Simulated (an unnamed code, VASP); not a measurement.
**FeSb: VASP beside the unnamed code**

One calculation is typed for both programs; each brings its own data sets and cutoff. How far apart do they land? The cell comes out of the VASP series on this material, whose earlier steps may have relaxed, scaled or displaced it; both programs get it as it stands.

Calculated with the unnamed code; plane waves, with VASP 6.6.1 beside it; relaxation of cell and atoms at PBEsol, DFT+U.

## Step 1: Set-up

Symmetry: P6_3/mmc, No. 194, hexagonal system. Conventional cell: a = 4.111 Å, b = 4.111 Å, c = 5.737 Å, α = 90.00°, β = 90.00°, γ = 120.00°. Nearest to Sb lie 6 Fe at 2.77 Å. Nearest to Fe lie 6 Sb at 2.77 Å and 2 Fe at 2.87 Å. Farther neighbours are not listed.

Coordinates:

```cif
data_structure
_symmetry_space_group_name_H-M 'P 1'
_symmetry_Int_Tables_number 1
_cell_length_a 4.1111
_cell_length_b 4.1111
_cell_length_c 5.7374
_cell_angle_alpha 90.000
_cell_angle_beta 90.000
_cell_angle_gamma 120.000
_cell_volume 83.98
loop_
_atom_site_label
_atom_site_type_symbol
_atom_site_fract_x
_atom_site_fract_y
_atom_site_fract_z
_atom_site_occupancy
Sb1 Sb 0.66667 0.33333 0.75000 1
Sb2 Sb 0.33333 0.66667 0.25000 1
Fe3 Fe 0.00000 0.00000 0.50000 1
Fe4 Fe 0.00000 0.00000 0.00000 1
```

## Step 2: VASP: relaxation of cell and atoms, PBEsol, DFT+U

The relaxed volume is the usual yardstick between codes: its relative difference is about their pressure difference at one cell divided by the bulk modulus.

Lines of VASP's logs that name or quote its potential files are left out.

INCAR reads:

```
SYSTEM = FeSb
PREC = Accurate
ENCUT = 450
EDIFF = 1E-06
NELM = 100
ISMEAR = 1
SIGMA = 0.15
LREAL = .FALSE.
ALGO = Normal
GGA = PS
NBANDS = 21
ISPIN = 2
MAGMOM = 0 0 3 -3
LDAU = .TRUE.
LDAUTYPE = 2
LDAUL = -1 2
LDAUU = 0 5.3
LDAUJ = 0 0
LDAUPRINT = 1
LASPH = .TRUE.
LMAXMIX = 4
LORBIT = 11
LWAVE = .FALSE.
LCHARG = .FALSE.
KPAR = 4
IBRION = 2
NSW = 50
ISIF = 3
EDIFFG = -0.004
```

POSCAR reads:

```
FeSb
1.0
    4.1110913475      0.0000000000      0.0000000000
   -2.0555456738      3.5603095443      0.0000000000
    0.0000000000      0.0000000000      5.7373569831
Sb Fe
2 2
Direct
    0.6666666667      0.3333333333      0.7500000000
    0.3333333333      0.6666666667      0.2500000000
    0.0000000000      0.0000000000      0.5000000000
    0.0000000000      0.0000000000      0.0000000000
```

KPOINTS reads:

```
Automatic mesh
0
Gamma
10 10 8
0 0 0
```

Potentials, in the order of the species: Sb and Fe (PBE family, release 64).

Launch:

```bash
$ mpirun -np 4 vasp_std
```

Numbers of over 12 decimals in the logs are rounded to 6 here.

The log of the run:

```text
[banner, memory and clock lines left out]
running    4 mpi-ranks, on    1 nodes
 distrk:  each k-point on    1 cores,    4 groups
 distr:  one band on    1 cores,    1 groups

 POSCAR found type information on POSCAR SbFe
 POSCAR found :  2 types and       4 ions
|                                                                             |
|               ----> ADVICE to this user running VASP <----                  |
|                                                                             |
|     You enforced a specific xc type in the INCAR file but a different       |
|     [... a line on the potential file left out ...]
|     I HOPE YOU KNOW WHAT YOU ARE DOING!                                     |
|                                                                             |

 LDA part: xc-table for (Slater+PW92), standard interpolation
 POSCAR, INCAR and KPOINTS ok, starting setup
 FFT: planning ... GRIDC
 FFT: planning ... GRID_SOFT
 FFT: planning ... GRID
 WAVECAR not read
 entering main loop
       N       E                     dE             d eps       ncg     rms          rms(c)
DAV:   1     0.151803899563E+03    0.15180E+03   -0.94597E+03  5888   0.104E+03
DAV:   2    -0.100683623356E+02   -0.16187E+03   -0.15581E+03  5900   0.248E+02
DAV:   3    -0.201436067707E+02   -0.10075E+02   -0.96660E+01  7356   0.783E+01
DAV:   4    -0.204146390020E+02   -0.27103E+00   -0.26983E+00  6998   0.119E+01
DAV:   5    -0.204234121709E+02   -0.87732E-02   -0.87714E-02  8296   0.235E+00    0.211E+01
DAV:   6    -0.202689409947E+02    0.15447E+00   -0.44669E+01  6474   0.150E+02    0.312E+01
DAV:   7    -0.187015162244E+02    0.15674E+01   -0.19081E+01  6486   0.739E+01    0.791E+00
DAV:   8    -0.189151330792E+02   -0.21362E+00   -0.13110E+00  8176   0.105E+01    0.348E+00
DAV:   9    -0.191962326696E+02   -0.28110E+00   -0.94192E-01  8989   0.692E+00    0.184E+00
DAV:  10    -0.193779760269E+02   -0.18174E+00   -0.45951E-01  9047   0.414E+00    0.193E+00
DAV:  11    -0.195174432617E+02   -0.13947E+00   -0.47631E-01  8651   0.930E+00    0.106E+00
DAV:  12    -0.195676962117E+02   -0.50253E-01   -0.14708E-01  9587   0.426E+00    0.628E-01
DAV:  13    -0.195793494409E+02   -0.11653E-01   -0.21646E-02  8925   0.136E+00    0.293E-01
DAV:  14    -0.195790843341E+02    0.26511E-03   -0.33101E-03  8040   0.511E-01    0.224E-01
DAV:  15    -0.195801692274E+02   -0.10849E-02   -0.99909E-03  8441   0.171E+00    0.110E-01
DAV:  16    -0.195803134376E+02   -0.14421E-03   -0.91372E-04  7721   0.354E-01    0.652E-02
DAV:  17    -0.195803415024E+02   -0.28065E-04   -0.29382E-04  8110   0.225E-01    0.204E-02
DAV:  18    -0.195803705430E+02   -0.29041E-04   -0.87791E-05  8984   0.108E-01    0.139E-02
DAV:  19    -0.195803787839E+02   -0.82408E-05   -0.12784E-05  8109   0.399E-02    0.126E-02
DAV:  20    -0.195804003602E+02   -0.21576E-04   -0.11114E-04  9091   0.979E-02    0.139E-02
DAV:  21    -0.195804109024E+02   -0.10542E-04   -0.13427E-04  9346   0.106E-01    0.762E-03
DAV:  22    -0.195804124287E+02   -0.15263E-05   -0.79025E-06  7957   0.220E-02    0.211E-03
DAV:  23    -0.195804125328E+02   -0.10413E-06   -0.34093E-07  3240   0.573E-03
   1 F= -.19580413E+02 E0= -.19580213E+02  d E =-.195804E+02  mag=     0.0000
[...]
2 F= -.19580527E+02 E0= -.19580315E+02  d E =-.114059E-03  mag=    -0.0000
[...]
3 F= -.19580531E+02 E0= -.19580314E+02  d E =-.118250E-03  mag=    -0.0000
[...]
4 F= -.19580534E+02 E0= -.19580319E+02  d E =-.121193E-03  mag=    -0.0000
[...]
5 F= -.19580534E+02 E0= -.19580322E+02  d E =-.121169E-03  mag=    -0.0000
 curvature:  -1.29 expect dE=-0.907E-04 dE for cont linesearch -0.114E-05
 trial: gam= 0.44890 g(F)=  0.109E-46 g(S)=  0.702E-04 ort =-0.128E-04 (trialstep = 0.104E+01)
 search vector abs. value=  0.960E-04
 bond charge predicted
       N       E                     dE             d eps       ncg     rms          rms(c)
DAV:   1    -0.195807133284E+02   -0.17871E-03   -0.59567E-03  6852   0.673E-01    0.920E-02
DAV:   2    -0.195806143603E+02    0.98968E-04   -0.98757E-04  7755   0.585E-01    0.885E-02
DAV:   3    -0.195805942261E+02    0.20134E-04   -0.13360E-04  7666   0.261E-01    0.363E-02
DAV:   4    -0.195805866952E+02    0.75309E-05   -0.32374E-05  8659   0.782E-02    0.170E-02
DAV:   5    -0.195805824881E+02    0.42071E-05   -0.92006E-06  8136   0.302E-02    0.648E-03
DAV:   6    -0.195805826795E+02   -0.19139E-06   -0.14992E-06  3163   0.177E-02
   6 F= -.19580583E+02 E0= -.19580368E+02  d E =-.489779E-04  mag=    -0.0000
 trial-energy change:   -0.000049  1 .order   -0.000046   -0.000067   -0.000025
 step:   1.6473(harm=  1.6473)  dis= 0.00000  next Energy=   -19.580587 (dE=-0.531E-04)
 reached required accuracy - stopping structural energy minimisation
```

From OUTCAR (step 2):

```text
ion  position               nearest neighbor table
   1  0.667  0.333  0.750-   3 2.77   4 2.77   3 2.77   4 2.77   3 2.77   4 2.77   2 3.72   2 3.72
                             2 3.72   2 3.72   2 3.72   2 3.72
   2  0.333  0.667  0.250-   3 2.77   4 2.77   3 2.77   4 2.77   3 2.77   4 2.77   1 3.72   1 3.72
                             1 3.72   1 3.72   1 3.72   1 3.72
   3  0.000  0.000  0.500-   1 2.77   2 2.77   1 2.77   2 2.77   1 2.77   2 2.77   4 2.87   4 2.87

  LATTYP: Found a hexagonal cell.
 ALAT       =     4.1110913475
 C/A-ratio  =     1.3955800293

 Subroutine GETGRP returns: Found 24 space group operations
 (whereof 12 operations were pure point group operations)

The static configuration has the point symmetry D_3d.
 The point group associated with its full space group is D_6h.

 Found     70 irreducible k-points:

   k-points           NKPTS =     70   k-points in BZ     NKDIM =     70   number of bands    NBANDS=     21

   dimension x,y,z NGX =    28 NGY =   28 NGZ =   40
   dimension x,y,z NGXF=    56 NGYF=   56 NGZF=   80

   ENCUT  =  450.0 eV  33.07 Ry    5.75 a.u.   7.11  7.11  9.92*2*pi/ulx,y,z

   NELECT =      26.0000    total number of electrons

 k-points in reciprocal lattice and weights: Automatic mesh
   0.00000000  0.00000000  0.00000000       0.001
   0.10000000  0.00000000  0.00000000       0.007
   0.20000000  0.00000000  0.00000000       0.007
   0.30000000  0.00000000  0.00000000       0.007
   0.40000000  0.00000000  0.00000000       0.007
   0.50000000  0.00000000  0.00000000       0.004
   0.10000000  0.10000000  0.00000000       0.007
   0.20000000  0.10000000  0.00000000       0.015
   0.30000000  0.10000000  0.00000000       0.015
[...]
0.40000000  0.20000000  0.50000000       0.007
   0.30000000  0.30000000  0.50000000       0.007

atom =   3  type =  2  l = 2

 onsite density matrix

spin component  1

  0.9454 -0.0000  0.0000 -0.0032 -0.0000
 -0.0000  0.9443 -0.0000 -0.0000 -0.0032
  0.0000 -0.0000  0.9382 -0.0000  0.0000
 -0.0032 -0.0000 -0.0000  0.9443  0.0000
[...]
0.9454  0.0000  0.0000  0.0032 -0.0000
  0.0000  0.9443  0.0000 -0.0000  0.0032
  0.0000  0.0000  0.9382  0.0000  0.0000
  0.0032 -0.0000  0.0000  0.9443 -0.0000
 -0.0000  0.0032  0.0000 -0.0000  0.9454

 occupancies and eigenvectors

  o =  0.0277  v =  0.7850  0.1508 -0.0000  0.5629  0.2102  0.0000  0.0000  0.0000  0.0000  0.0000      0.0000  0.0000  0.0000  0.0000  0.0000  0.0000  0.0000  0.0000  0.0000  0.0000
  o =  0.0277  v = -0.2102  0.5629 -0.0000 -0.1508  0.7850  0.0000  0.0000  0.0000  0.0000  0.0000      0.0000  0.0000  0.0000  0.0000  0.0000  0.0000  0.0000  0.0000  0.0000  0.0000
  o =  0.0468  v =  0.0000  0.0000  1.0000  0.0000  0.0000  0.0000  0.0000  0.0000  0.0000  0.0000      0.0000  0.0000  0.0000  0.0000  0.0000  0.0000  0.0000  0.0000  0.0000  0.0000
  o =  0.7254  v = -0.5629  0.2103 -0.0000  0.7850 -0.1508  0.0000  0.0000  0.0000  0.0000  0.0000      0.0000  0.0000  0.0000  0.0000  0.0000  0.0000  0.0000  0.0000  0.0000  0.0000
  o =  0.7254  v =  0.1508  0.7850 -0.0000 -0.2103 -0.5629  0.0000  0.0000  0.0000  0.0000  0.0000      0.0000  0.0000  0.0000  0.0000  0.0000  0.0000  0.0000  0.0000  0.0000  0.0000
  o =  0.9382  v =  0.0000  0.0000  0.0000  0.0000  0.0000 -0.0000  0.0000  1.0000  0.0000 -0.0000      0.0000  0.0000  0.0000  0.0000  0.0000  0.0000  0.0000  0.0000  0.0000  0.0000
  o =  0.9416  v =  0.0000  0.0000  0.0000  0.0000  0.0000 -0.6210  0.1982 -0.0000  0.7398 -0.1664      0.0000  0.0000  0.0000  0.0000  0.0000  0.0000  0.0000  0.0000  0.0000  0.0000
  o =  0.9416  v =  0.0000  0.0000  0.0000  0.0000  0.0000 -0.1664 -0.7398  0.0000  0.1982  0.6210      0.0000  0.0000  0.0000  0.0000  0.0000  0.0000  0.0000  0.0000  0.0000  0.0000
  o =  0.9481  v =  0.0000  0.0000  0.0000  0.0000  0.0000 -0.7398 -0.1664 -0.0000 -0.6210 -0.1982      0.0000  0.0000  0.0000  0.0000  0.0000  0.0000  0.0000  0.0000  0.0000  0.0000
  o =  0.9481  v =  0.0000  0.0000  0.0000  0.0000  0.0000  0.1982 -0.6210 -0.0000  0.1664 -0.7398      0.0000  0.0000  0.0000  0.0000  0.0000  0.0000  0.0000  0.0000  0.0000  0.0000

 average (electrostatic) potential at core
       1 -85.4953       2 -85.4953       3 -42.5725       4 -42.5725

 E-fermi :   7.0597

 spin component 1
 k-point     1 :       0.0000    0.0000    0.0000
  band No.  band energies     occupation
    ...
      6       1.6813      1.00000
      7       1.6813      1.00000
      8       2.3053      1.00000
      9       4.5663      1.00000
     10       4.5663      1.00000
     11       7.3018     -0.02242
     12       7.3018     -0.02242
     13       7.9480     -0.00000
     14       7.9480     -0.00000
     15       8.9763     -0.00000
    ...

 k-point     2 :       0.1000    0.0000    0.0000
  band No.  band energies     occupation
    ...
      8       2.3422      1.00000
      9       4.4523      1.00000
     10       4.5676      1.00000
     11       6.1638      1.00000
     12       6.7103      1.00240
     13       7.8144     -0.00000
     14       8.5307     -0.00000
     15       9.0316     -0.00000
     16       9.2643     -0.00000
     17       9.7410     -0.00000
    ...

 k-point     3 :       0.2000    0.0000    0.0000
  band No.  band energies     occupation
    ...
      8       2.4736      1.00000
      9       4.0088      1.00000
     10       4.5696      1.00000
     11       4.7973      1.00000
     12       5.9603      1.00000
     13       7.2528     -0.03490
     14       8.2301     -0.00000
     15       9.2294     -0.00000
     16       9.3902     -0.00000
     17       9.4341     -0.00000
    ...

 k-point     4 :       0.3000    0.0000    0.0000
  band No.  band energies     occupation
    ...
      9       3.1804      1.00000
     10       4.1822      1.00000
     11       4.5670      1.00000
     12       5.3403      1.00000
     13       6.5745      1.00002
     14       7.3778     -0.00531
     15       8.9627     -0.00000
     16       9.1545     -0.00000
     17       9.5514     -0.00000
     18       9.7907     -0.00000
    ...

 k-point     5 :       0.4000    0.0000    0.0000
  band No.  band energies     occupation
    ...
     10       3.8402      1.00000
     11       4.5493      1.00000
     12       4.9369      1.00000
     13       5.7959      1.00000
     14       6.7143      1.00268
     15       8.4251     -0.00000
     16       9.0077     -0.00000
     17       9.5499     -0.00000
     18      10.1246      0.00000
     19      11.1315      0.00000
    ...

 k-point     6 :       0.5000    0.0000    0.0000
  band No.  band energies     occupation
    ...
     10       3.8933      1.00000
     11       4.5266      1.00000
     12       4.8082      1.00000
     13       5.3014      1.00000
     14       6.4600      1.00000
     15       8.2413     -0.00000
     16       8.9619     -0.00000
     17       9.5576     -0.00000
     18      10.2418      0.00000
     19      11.1390      0.00000
    ...

  Total       -0.0132446     -0.0132446      0.0123437      0.0000000      0.0000000     -0.0000000
  in kB       -0.2522767     -0.2522767      0.2351177      0.0000000      0.0000000     -0.0000000
  external PRESSURE =      -0.0898119 kB  Pullay stress =       0.0000000 kB

  energy-cutoff  :      450.00
  volume of cell :       84.11
      direct lattice vectors                 reciprocal lattice vectors
     4.109414032  0.000000000  0.000000000     0.243343696  0.140494549  0.000000000
    -2.054707016  3.558856946 -0.000000000    -0.000000000  0.280989097  0.000000000
     0.000000000 -0.000000000  5.751497266    -0.000000000  0.000000000  0.173867769

 POSITION                                       TOTAL-FORCE (eV/Angst)
 -----------------------------------------------------------------------------------
      2.05471      1.18629      4.31362        -0.000000      0.000000      0.000000
     -0.00000      2.37257      1.43787         0.000000     -0.000000      0.000000
      0.00000     -0.00000      2.87575        -0.000000     -0.000000      0.000000
      0.00000      0.00000     -0.00000        -0.000000     -0.000000      0.000000
 -----------------------------------------------------------------------------------
    total drift:                               -0.000000      0.000000      0.000000

  FREE ENERGIE OF THE ION-ELECTRON SYSTEM (eV)
  ---------------------------------------------------
  free  energy   TOTEN  =       -19.5805826795 eV

  energy  without entropy=      -19.5799389769  energy(sigma->0) =      -19.58036811

 reached required accuracy - stopping structural energy minimisation

 total charge
# of ion       s       p       d       tot
------------------------------------------
    1        1.168   1.241   0.042   2.451
    2        1.168   1.241   0.042   2.451
    3        0.369   0.368   6.247   6.984
    4        0.369   0.368   6.247   6.984
--------------------------------------------------
tot          3.074   3.218  12.578  18.869

 magnetization (x)
# of ion       s       p       d       tot
------------------------------------------
    1        0.000   0.000   0.000   0.000
    2        0.000   0.000   0.000   0.000
    3        0.042   0.027   3.160   3.229
    4       -0.042  -0.027  -3.160  -3.229
--------------------------------------------------
tot         -0.000   0.000  -0.000  -0.000

[... 1 further part left out ...]
```

The magnetic state follows from one typed start and may not be the lowest. A U on the itinerant d states of such a compound is hard to justify; it moves the bands at the Fermi level and favours large moments. The PAW data sets were made with PBE, which is usual practice but a small mismatch for other functionals. The run keeps the 24 symmetry operations of its start, so it cannot find a distortion of lower symmetry.

(Continued in part 2 of 2.)

[Lines on the potential files, build, host, timing and source positions are cut from VASP's logs without a mark.]

[Logs are printed without paths, hosts, clocks, repeated set-up lines and the standing remarks that a program may print on its own settings, such as how far it seeks lower states.]

[Hosts, paths, dates, database ids (printed as entryN), source tags and the programs' standing remarks are cut or masked in the printed files.]
